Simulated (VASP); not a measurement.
## SmZn2: molecular dynamics

Wanted: temperature and structure of SmZn2 along a short trajectory. The start is a cell from a database of measured crystal structures.

Method: PBEsol, 4f electrons in the core; plane waves and PAW (Sm_3, Zn), in VASP 6.6.1.

## Step 1: The starting structure

Symmetry: Imma, No. 74, orthorhombic system. Conventional cell: a = 4.552 Å, b = 7.299 Å, c = 7.590 Å, α = 90.00°, β = 90.00°, γ = 90.00°. Sm has 12 Zn at 3.08 to 3.34 Å nearest. Nearest to Zn lie 4 Zn at 2.61 to 2.86 Å and 6 Sm at 3.08 to 3.34 Å. Farther neighbours are not listed.

## Step 2: Relax the host

First cell and atoms are relaxed at a raised cutoff, so that later runs start from this functional's own cell.

INCAR reads:

```
SYSTEM = SmZn2
PREC = Accurate
ENCUT = 360
EDIFF = 1E-06
NELM = 120
ISMEAR = 1
SIGMA = 0.15
LREAL = .FALSE.
ALGO = Normal
GGA = PS
NBANDS = 43
LORBIT = 11
LWAVE = .FALSE.
LCHARG = .FALSE.
KPAR = 4
IBRION = 2
NSW = 40
ISIF = 3
EDIFFG = -0.02
POTIM = 0.4
```

POSCAR reads:

```
SmZn2
1.0
   -2.2760000000      3.6495000000      3.7950000000
    2.2760000000     -3.6495000000      3.7950000000
    2.2760000000      3.6495000000     -3.7950000000
Sm Zn
2 4
Direct
    0.2180000000      0.4680000000      0.7500000000
    0.7820000000      0.5320000000      0.2500000000
    0.3880000000      0.8340000000      0.5540000000
    0.7800000000      0.8340000000      0.9460000000
    0.6120000000      0.1660000000      0.4460000000
    0.2200000000      0.1660000000      0.0540000000
```

KPOINTS reads:

```
Automatic mesh
0
Gamma
6 6 6
0 0 0
```

PAW data sets: Sm_3 and Zn (PBE family, release 64).

On the command line:

```console
$ mpirun -np 4 vasp_std
```

What it wrote:

```text
[banner, memory and clock lines left out]
running    4 mpi-ranks, on    1 nodes
 distrk:  each k-point on    1 cores,    4 groups
 distr:  one band on    1 cores,    1 groups

 POSCAR found type information on POSCAR SmZn
 POSCAR found :  2 types and       6 ions
|                                                                             |
|               ----> ADVICE to this user running VASP <----                  |
|                                                                             |
|     You enforced a specific xc type in the INCAR file but a different       |
|     [... a line on the potential file left out ...]
|     I HOPE YOU KNOW WHAT YOU ARE DOING!                                     |
|                                                                             |

 LDA part: xc-table for (Slater+PW92), standard interpolation
 POSCAR, INCAR and KPOINTS ok, starting setup
 FFT: planning ... GRIDC
 FFT: planning ... GRID_SOFT
 FFT: planning ... GRID
 WAVECAR not read
 entering main loop
       N       E                     dE             d eps       ncg     rms          rms(c)
DAV:   1     0.507563110605E+03    0.50756E+03   -0.27347E+04  3956   0.162E+03
DAV:   2     0.156032626873E+02   -0.49196E+03   -0.48224E+03  3970   0.407E+02
DAV:   3    -0.190490832216E+02   -0.34652E+02   -0.34162E+02  4545   0.122E+02
DAV:   4    -0.198195023524E+02   -0.77042E+00   -0.76566E+00  4538   0.164E+01
DAV:   5    -0.198288326681E+02   -0.93303E-02   -0.93210E-02  4662   0.159E+00    0.801E+00
DAV:   6    -0.187963212828E+02    0.10325E+01   -0.79923E+00  4661   0.337E+01    0.486E+00
DAV:   7    -0.187150446466E+02    0.81277E-01   -0.71047E-01  4727   0.857E+00    0.239E+00
DAV:   8    -0.186956428882E+02    0.19402E-01   -0.58310E-02  4615   0.145E+00    0.343E-01
DAV:   9    -0.186937368285E+02    0.19061E-02   -0.80829E-03  4771   0.892E-01    0.869E-02
DAV:  10    -0.186936915955E+02    0.45233E-04   -0.96792E-04  4629   0.158E-01    0.293E-02
DAV:  11    -0.186936972490E+02   -0.56535E-05   -0.96756E-05  4416   0.698E-02    0.120E-02
DAV:  12    -0.186936973327E+02   -0.83723E-07   -0.10242E-05  4867   0.332E-02    0.325E-03
DAV:  13    -0.186936968072E+02    0.52553E-06   -0.18233E-06  2837   0.136E-02
   1 F= -.18693697E+02 E0= -.18695715E+02  d E =-.186937E+02
 curvature:   0.00 expect dE= 0.000E+00 dE for cont linesearch  0.000E+00
 trial: gam= 0.00000 g(F)=  0.139E-02 g(S)=  0.176E+00 ort = 0.000E+00 (trialstep = 0.100E+01)
 search vector abs. value=  0.178E+00
 bond charge predicted
       N       E                     dE             d eps       ncg     rms          rms(c)
DAV:   1    -0.220547393258E+02   -0.33610E+01   -0.47452E+01  4468   0.667E+01    0.131E+01
DAV:   2    -0.193259143221E+02    0.27288E+01   -0.19052E+01  4540   0.575E+01    0.439E+00
DAV:   3    -0.188913213011E+02    0.43459E+00   -0.17451E+00  4644   0.143E+01    0.219E+00
DAV:   4    -0.187958694921E+02    0.95452E-01   -0.25748E-01  4502   0.277E+00    0.693E-01
DAV:   5    -0.187869937659E+02    0.88757E-02   -0.18732E-02  4929   0.117E+00    0.354E-01
DAV:   6    -0.187848728440E+02    0.21209E-02   -0.77861E-03  5101   0.501E-01    0.458E-02
DAV:   7    -0.187849198648E+02   -0.47021E-04   -0.16927E-03  4417   0.334E-01    0.541E-02
DAV:   8    -0.187849190909E+02    0.77395E-06   -0.69271E-05  4587   0.942E-02    0.185E-02
DAV:   9    -0.187849155063E+02    0.35846E-05   -0.21446E-05  4555   0.351E-02    0.612E-03
DAV:  10    -0.187849149237E+02    0.58252E-06   -0.11607E-06  2858   0.657E-03
   2 F= -.18784915E+02 E0= -.18786653E+02  d E =-.912181E-01
[... from here on, the cycles between the ionic steps are left out ...]
   3 F= -.18784895E+02 E0= -.18786627E+02  d E =-.911983E-01
   4 F= -.18789777E+02 E0= -.18791601E+02  d E =-.488213E-02
   5 F= -.18793478E+02 E0= -.18795455E+02  d E =-.858304E-02
   6 F= -.18795093E+02 E0= -.18797215E+02  d E =-.161517E-02
   7 F= -.18795728E+02 E0= -.18797922E+02  d E =-.224971E-02
   8 F= -.18795538E+02 E0= -.18797776E+02  d E =-.205976E-02
   9 F= -.18795887E+02 E0= -.18798115E+02  d E =-.240862E-02
  10 F= -.18797284E+02 E0= -.18799451E+02  d E =-.139762E-02
  11 F= -.18797823E+02 E0= -.18799942E+02  d E =-.193651E-02
  12 F= -.18798374E+02 E0= -.18800370E+02  d E =-.248691E-02
  13 F= -.18799318E+02 E0= -.18801202E+02  d E =-.944714E-03
  14 F= -.18801377E+02 E0= -.18802838E+02  d E =-.300301E-02
  15 F= -.18801588E+02 E0= -.18802130E+02  d E =-.321409E-02
  16 F= -.18802146E+02 E0= -.18803105E+02  d E =-.377200E-02
  17 F= -.18802471E+02 E0= -.18803424E+02  d E =-.324960E-03
  18 F= -.18802562E+02 E0= -.18803505E+02  d E =-.416122E-03
 curvature:  -1.45 expect dE=-0.163E-03 dE for cont linesearch -0.195E-05
 trial: gam= 0.42639 g(F)=  0.826E-05 g(S)=  0.105E-03 ort =-0.209E-04 (trialstep = 0.165E+01)
 search vector abs. value=  0.154E-03
 bond charge predicted
       N       E                     dE             d eps       ncg     rms          rms(c)
DAV:   1    -0.188061599865E+02   -0.35983E-02   -0.89547E-02  4474   0.265E+00    0.440E-01
DAV:   2    -0.188030475313E+02    0.31125E-02   -0.20124E-02  4547   0.157E+00    0.150E-01
DAV:   3    -0.188026131001E+02    0.43443E-03   -0.11527E-03  4744   0.348E-01    0.792E-02
DAV:   4    -0.188024858509E+02    0.12725E-03   -0.21632E-04  5018   0.101E-01    0.193E-02
DAV:   5    -0.188024798754E+02    0.59755E-05   -0.43592E-05  4906   0.416E-02    0.384E-03
DAV:   6    -0.188024797402E+02    0.13523E-06   -0.97957E-06  4207   0.276E-02
  19 F= -.18802480E+02 E0= -.18803419E+02  d E =0.820367E-04
 trial-energy change:    0.000082  1 .order   -0.000020   -0.000171    0.000130
 step:   0.9345(harm=  0.9345)  dis= 0.00061  next Energy=   -18.802610 (dE=-0.486E-04)
 reached required accuracy - stopping structural energy minimisation
```

Wall time 3 min (4 MPI ranks of Intel Xeon 6975P-C (Granite Rapids), shared host); peak memory 1.2 GiB; 12 min of CPU time.

The logs omit lines about the potential files and the build; timing stands in the text.

From OUTCAR (step 2):

```text
ion  position               nearest neighbor table
   1  0.218  0.468  0.750-   6 3.08   6 3.08   5 3.08   5 3.08   3 3.12   4 3.12   5 3.19   6 3.19
                             3 3.34   4 3.34   4 3.34   3 3.34   2 3.68   2 3.68
   2  0.782  0.532  0.250-   4 3.08   4 3.08   3 3.08   3 3.08   5 3.12   6 3.12   3 3.19   4 3.19
                             5 3.34   6 3.34   6 3.34   5 3.34   1 3.68   1 3.68
   3  0.388  0.834  0.554-   6 2.61   6 2.61   5 2.64   4 2.86   2 3.08   2 3.08   1 3.12   2 3.19
                             1 3.34   1 3.34
   4  0.780  0.834  0.946-   5 2.61   5 2.61   6 2.64   3 2.86   2 3.08   2 3.08   1 3.12   2 3.19
                             1 3.34   1 3.34
   5  0.612  0.166  0.446-   4 2.61   4 2.61   3 2.64   6 2.86   1 3.08   1 3.08   2 3.12   1 3.19
                             2 3.34   2 3.34
   6  0.220  0.166  0.054-   3 2.61   3 2.61   4 2.64   5 2.86   1 3.08   1 3.08   2 3.12   1 3.19
                             2 3.34   2 3.34

  LATTYP: Found a body centered orthorhombic cell.
 ALAT       =     4.5520000000
 B/A-ratio  =     1.6034710018
 C/A-ratio  =     1.6673989455

 Subroutine GETGRP returns: Found  8 space group operations
 (whereof  4 operations were pure point group operations)

The static configuration has the point symmetry C_2h.
 The point group associated with its full space group is D_2h.

 Found     46 irreducible k-points:

   k-points           NKPTS =     46   k-points in BZ     NKDIM =     46   number of bands    NBANDS=     43

   dimension x,y,z NGX =    36 NGY =   36 NGZ =   36
   dimension x,y,z NGXF=    72 NGYF=   72 NGZF=   72

   ENCUT  =  360.0 eV  26.46 Ry    5.14 a.u.   8.87  8.87  8.87*2*pi/ulx,y,z

   NELECT =      70.0000    total number of electrons

 k-points in reciprocal lattice and weights: Automatic mesh
   0.00000000  0.00000000  0.00000000       0.005
   0.16666667  0.00000000  0.00000000       0.019
   0.33333333  0.00000000 -0.00000000       0.019
   0.50000000  0.00000000 -0.00000000       0.009
  -0.00000000  0.16666667  0.00000000       0.019
   0.16666667  0.16666667 -0.00000000       0.037
   0.33333333  0.16666667 -0.00000000       0.037
   0.50000000  0.16666667 -0.00000000       0.037
  -0.33333333  0.16666667  0.00000000       0.037
[...]
-0.33333333 -0.33333333  0.33333333       0.009
   0.50000000  0.50000000  0.50000000       0.005

 average (electrostatic) potential at core
       1 -34.3831       2 -34.3831       3 -36.1219       4 -36.1219       5 -36.1219
       6 -36.1219

 E-fermi :   3.0279

 k-point     1 :       0.0000    0.0000    0.0000
  band No.  band energies     occupation
    ...
     32       1.4376      2.00000
     33       1.7464      2.00000
     34       1.9952      2.00000
     35       2.0307      2.00000
     36       2.6741      2.00426
     37       3.9961     -0.00000
     38       4.9845     -0.00000
     39       5.9559     -0.00000
     40       6.3246      0.00000
     41       6.9086      0.00000
    ...

 k-point     2 :       0.1667    0.0000    0.0000
  band No.  band energies     occupation
    ...
     32       1.6349      2.00000
     33       1.7788      2.00000
     34       2.2882      2.00000
     35       2.3011      2.00000
     36       2.6280      2.00107
     37       3.7610     -0.00000
     38       5.5891     -0.00000
     39       5.6644     -0.00000
     40       5.7323     -0.00000
     41       6.8088      0.00000
    ...

 k-point     3 :       0.3333    0.0000   -0.0000
  band No.  band energies     occupation
    ...
     31       0.5303      2.00000
     32       1.3834      2.00000
     33       2.0037      2.00000
     34       2.3532      2.00000
     35       2.8714      2.05811
     36       3.1888     -0.06226
     37       3.4808     -0.00017
     38       4.7478     -0.00000
     39       4.8696     -0.00000
     40       6.1328      0.00000
    ...

  Total        0.0237525      0.0885522      0.0769878      0.0000000      0.0000000      0.0000000
  in kB        0.3224932      1.2022932      1.0452811      0.0000000      0.0000000      0.0000000
  external PRESSURE =       0.8566892 kB  Pullay stress =       0.0000000 kB

  energy-cutoff  :      360.00
  volume of cell :      118.00
      direct lattice vectors                 reciprocal lattice vectors
    -2.245334764  3.601270610  3.648401001     0.000000000  0.138839886  0.137046339
     2.245334764 -3.601270610  3.648401001     0.222683944  0.000000000  0.137046339
     2.245334764  3.601270610 -3.648401001     0.222683944  0.138839886  0.000000000

 POSITION                                       TOTAL-FORCE (eV/Angst)
 -----------------------------------------------------------------------------------
      2.24533      1.80064     -0.31459        -0.000000     -0.000000     -0.004341
     -0.00000      1.80064      3.96299        -0.000000     -0.000000      0.004341
      2.24533      0.42181      2.44715        -0.000000      0.004237     -0.004765
      2.24533      3.17947      2.44715         0.000000     -0.004237     -0.004765
     -0.00000      3.17947      1.20125         0.000000     -0.004237      0.004765
      0.00000      0.42181      1.20125        -0.000000      0.004237      0.004765
 -----------------------------------------------------------------------------------
    total drift:                                0.000000      0.000000     -0.000000

  FREE ENERGIE OF THE ION-ELECTRON SYSTEM (eV)
  ---------------------------------------------------
  free  energy   TOTEN  =       -18.8024797402 eV

  energy  without entropy=      -18.8052962503  energy(sigma->0) =      -18.80341858

 reached required accuracy - stopping structural energy minimisation

 total charge
# of ion       s       p       d       tot
------------------------------------------
    1        2.164   5.931   0.964   9.060
    2        2.164   5.931   0.964   9.060
    3        0.659   0.516   9.682  10.857
    4        0.659   0.516   9.682  10.857
    5        0.659   0.516   9.682  10.857
    6        0.659   0.516   9.682  10.857
--------------------------------------------------
tot          6.966  13.925  40.656  61.547

[... 3 further parts left out ...]
```

CONTCAR:

```
SmZn2
   1.00000000000000
    -2.2453347637283545    3.6012706099538345    3.6484010009093542
     2.2453347637283545   -3.6012706099538345    3.6484010009093542
     2.2453347637283545    3.6012706099538345   -3.6484010009093542
  Sm              Zn
     2     4
Direct
     0.2068864558726492    0.4568864558726493    0.7500000000000000
     0.7931135441273507    0.5431135441273507    0.2500000000000000
     0.3939367769761680    0.8353733405947605    0.5585634363814147
     0.7768099042133454    0.8353733405947605    0.9414365636185853
     0.6060632230238322    0.1646266594052397    0.4414365636185852
     0.2231900957866545    0.1646266594052397    0.0585634363814148
```

The data set Sm_3 holds the 4f electrons frozen in the core, so no f bands or f moments appear. The k-mesh is coarse for a metal. The PAW data sets were made with PBE, which is usual practice but a small mismatch for other functionals. The run keeps the 8 symmetry operations of its start, so it cannot find a distortion of lower symmetry.

Step by step:

| step | energy less that of the first step (eV) | largest force (eV/Å) | pressure (GPa) | volume (Å³) |
| --- | --- | --- | --- | --- |
| 1 | 0.0000 | 0.0793 | -3.82 | 126.09 |
| 2 | -0.0912 | 0.2226 | 0.04 | 118.92 |
| 3 | -0.0912 | 0.2240 | 0.16 | 118.85 |
| 4 | -0.0961 | 0.1703 | 0.14 | 118.75 |
| 5 | -0.0998 | 0.0669 | 0.13 | 118.55 |
| 6 | -0.1014 | 0.0510 | -0.13 | 118.82 |
| 7 | -0.1020 | 0.0547 | -0.18 | 119.03 |
| 8 | -0.1018 | 0.0613 | -0.59 | 119.43 |
| 9 | -0.1022 | 0.0575 | -0.27 | 119.18 |
| 10 | -0.1036 | 0.0540 | -0.08 | 118.86 |
| 11 | -0.1041 | 0.0518 | -0.09 | 118.69 |
| 12 | -0.1047 | 0.0477 | 0.23 | 118.33 |
| 13 | -0.1056 | 0.0418 | 0.12 | 118.34 |
| 14 | -0.1077 | 0.0288 | 0.10 | 118.35 |
| 15 | -0.1079 | 0.0476 | -0.17 | 118.36 |
| 16 | -0.1084 | 0.0310 | -0.02 | 118.35 |
| 17 | -0.1088 | 0.0185 | -0.10 | 118.30 |
| 18 | -0.1089 | 0.0072 | -0.08 | 118.24 |
| 19 | -0.1088 | 0.0064 | 0.09 | 118.00 |

| conventional cell, symmetrised | before | after | change |
| --- | --- | --- | --- |
| a (Å) | 4.552 | 4.491 | -1.3 % |
| b (Å) | 7.299 | 7.203 | -1.3 % |
| c (Å) | 7.590 | 7.297 | -3.9 % |
| volume (Å³/atom) | 21.01 | 19.67 | -6.4 % |

The atoms that moved most (Å, as changes of fractional coordinates times the final cell):

| atom | dx | dy | dz | length |
| --- | --- | --- | --- | --- |
| Sm1 | 0.000 | 0.000 | -0.081 | 0.081 |
| Sm2 | 0.000 | 0.000 | 0.081 | 0.081 |
| Zn6 | 0.000 | 0.033 | -0.010 | 0.034 |
| Zn5 | 0.000 | -0.033 | -0.010 | 0.034 |
| Zn4 | 0.000 | -0.033 | 0.010 | 0.034 |
| Zn3 | 0.000 | 0.033 | 0.010 | 0.034 |

Final coordinates:

```xyz
6
Lattice="-2.2453 3.6013 3.6484 2.2453 -3.6013 3.6484 2.2453 3.6013 -3.6484" Properties=species:S:1:pos:R:3 pbc="T T T"
Sm    2.2453    1.8006   -0.3146
Sm    0.0000    1.8006    3.9630
Zn    2.2453    0.4218    2.4472
Zn    2.2453    3.1795    2.4472
Zn    0.0000    3.1795    1.2012
Zn    0.0000    0.4218    1.2012
```

Numbers from this step:

```
electronic cycles                               : 132
electrons                                       : 70
free energy (TOTEN)                             : -18.80 eV
energy at zero smearing                         : -18.80 eV
Fermi energy                                    : 3.028 eV
labelled metallic, from the levels on this mesh : yes
```

The run ended after 19 ionic steps, 0.109 eV below its first step, once forces and stress met EDIFFG = -0.02.

(Part 1 of 4 ends here.)

[Lines on the potential files, build, host, timing and source positions are cut from VASP's logs without a mark.]

[Logs are printed without paths, hosts, clocks, repeated set-up lines and the standing remarks that a program may print on its own settings, such as how far it seeks lower states.]

[Hosts, paths, dates, database ids (printed as entryN), source tags and the programs' standing remarks are cut or masked in the printed files.]

[Runs that stopped without an error message from VASP are left out.]
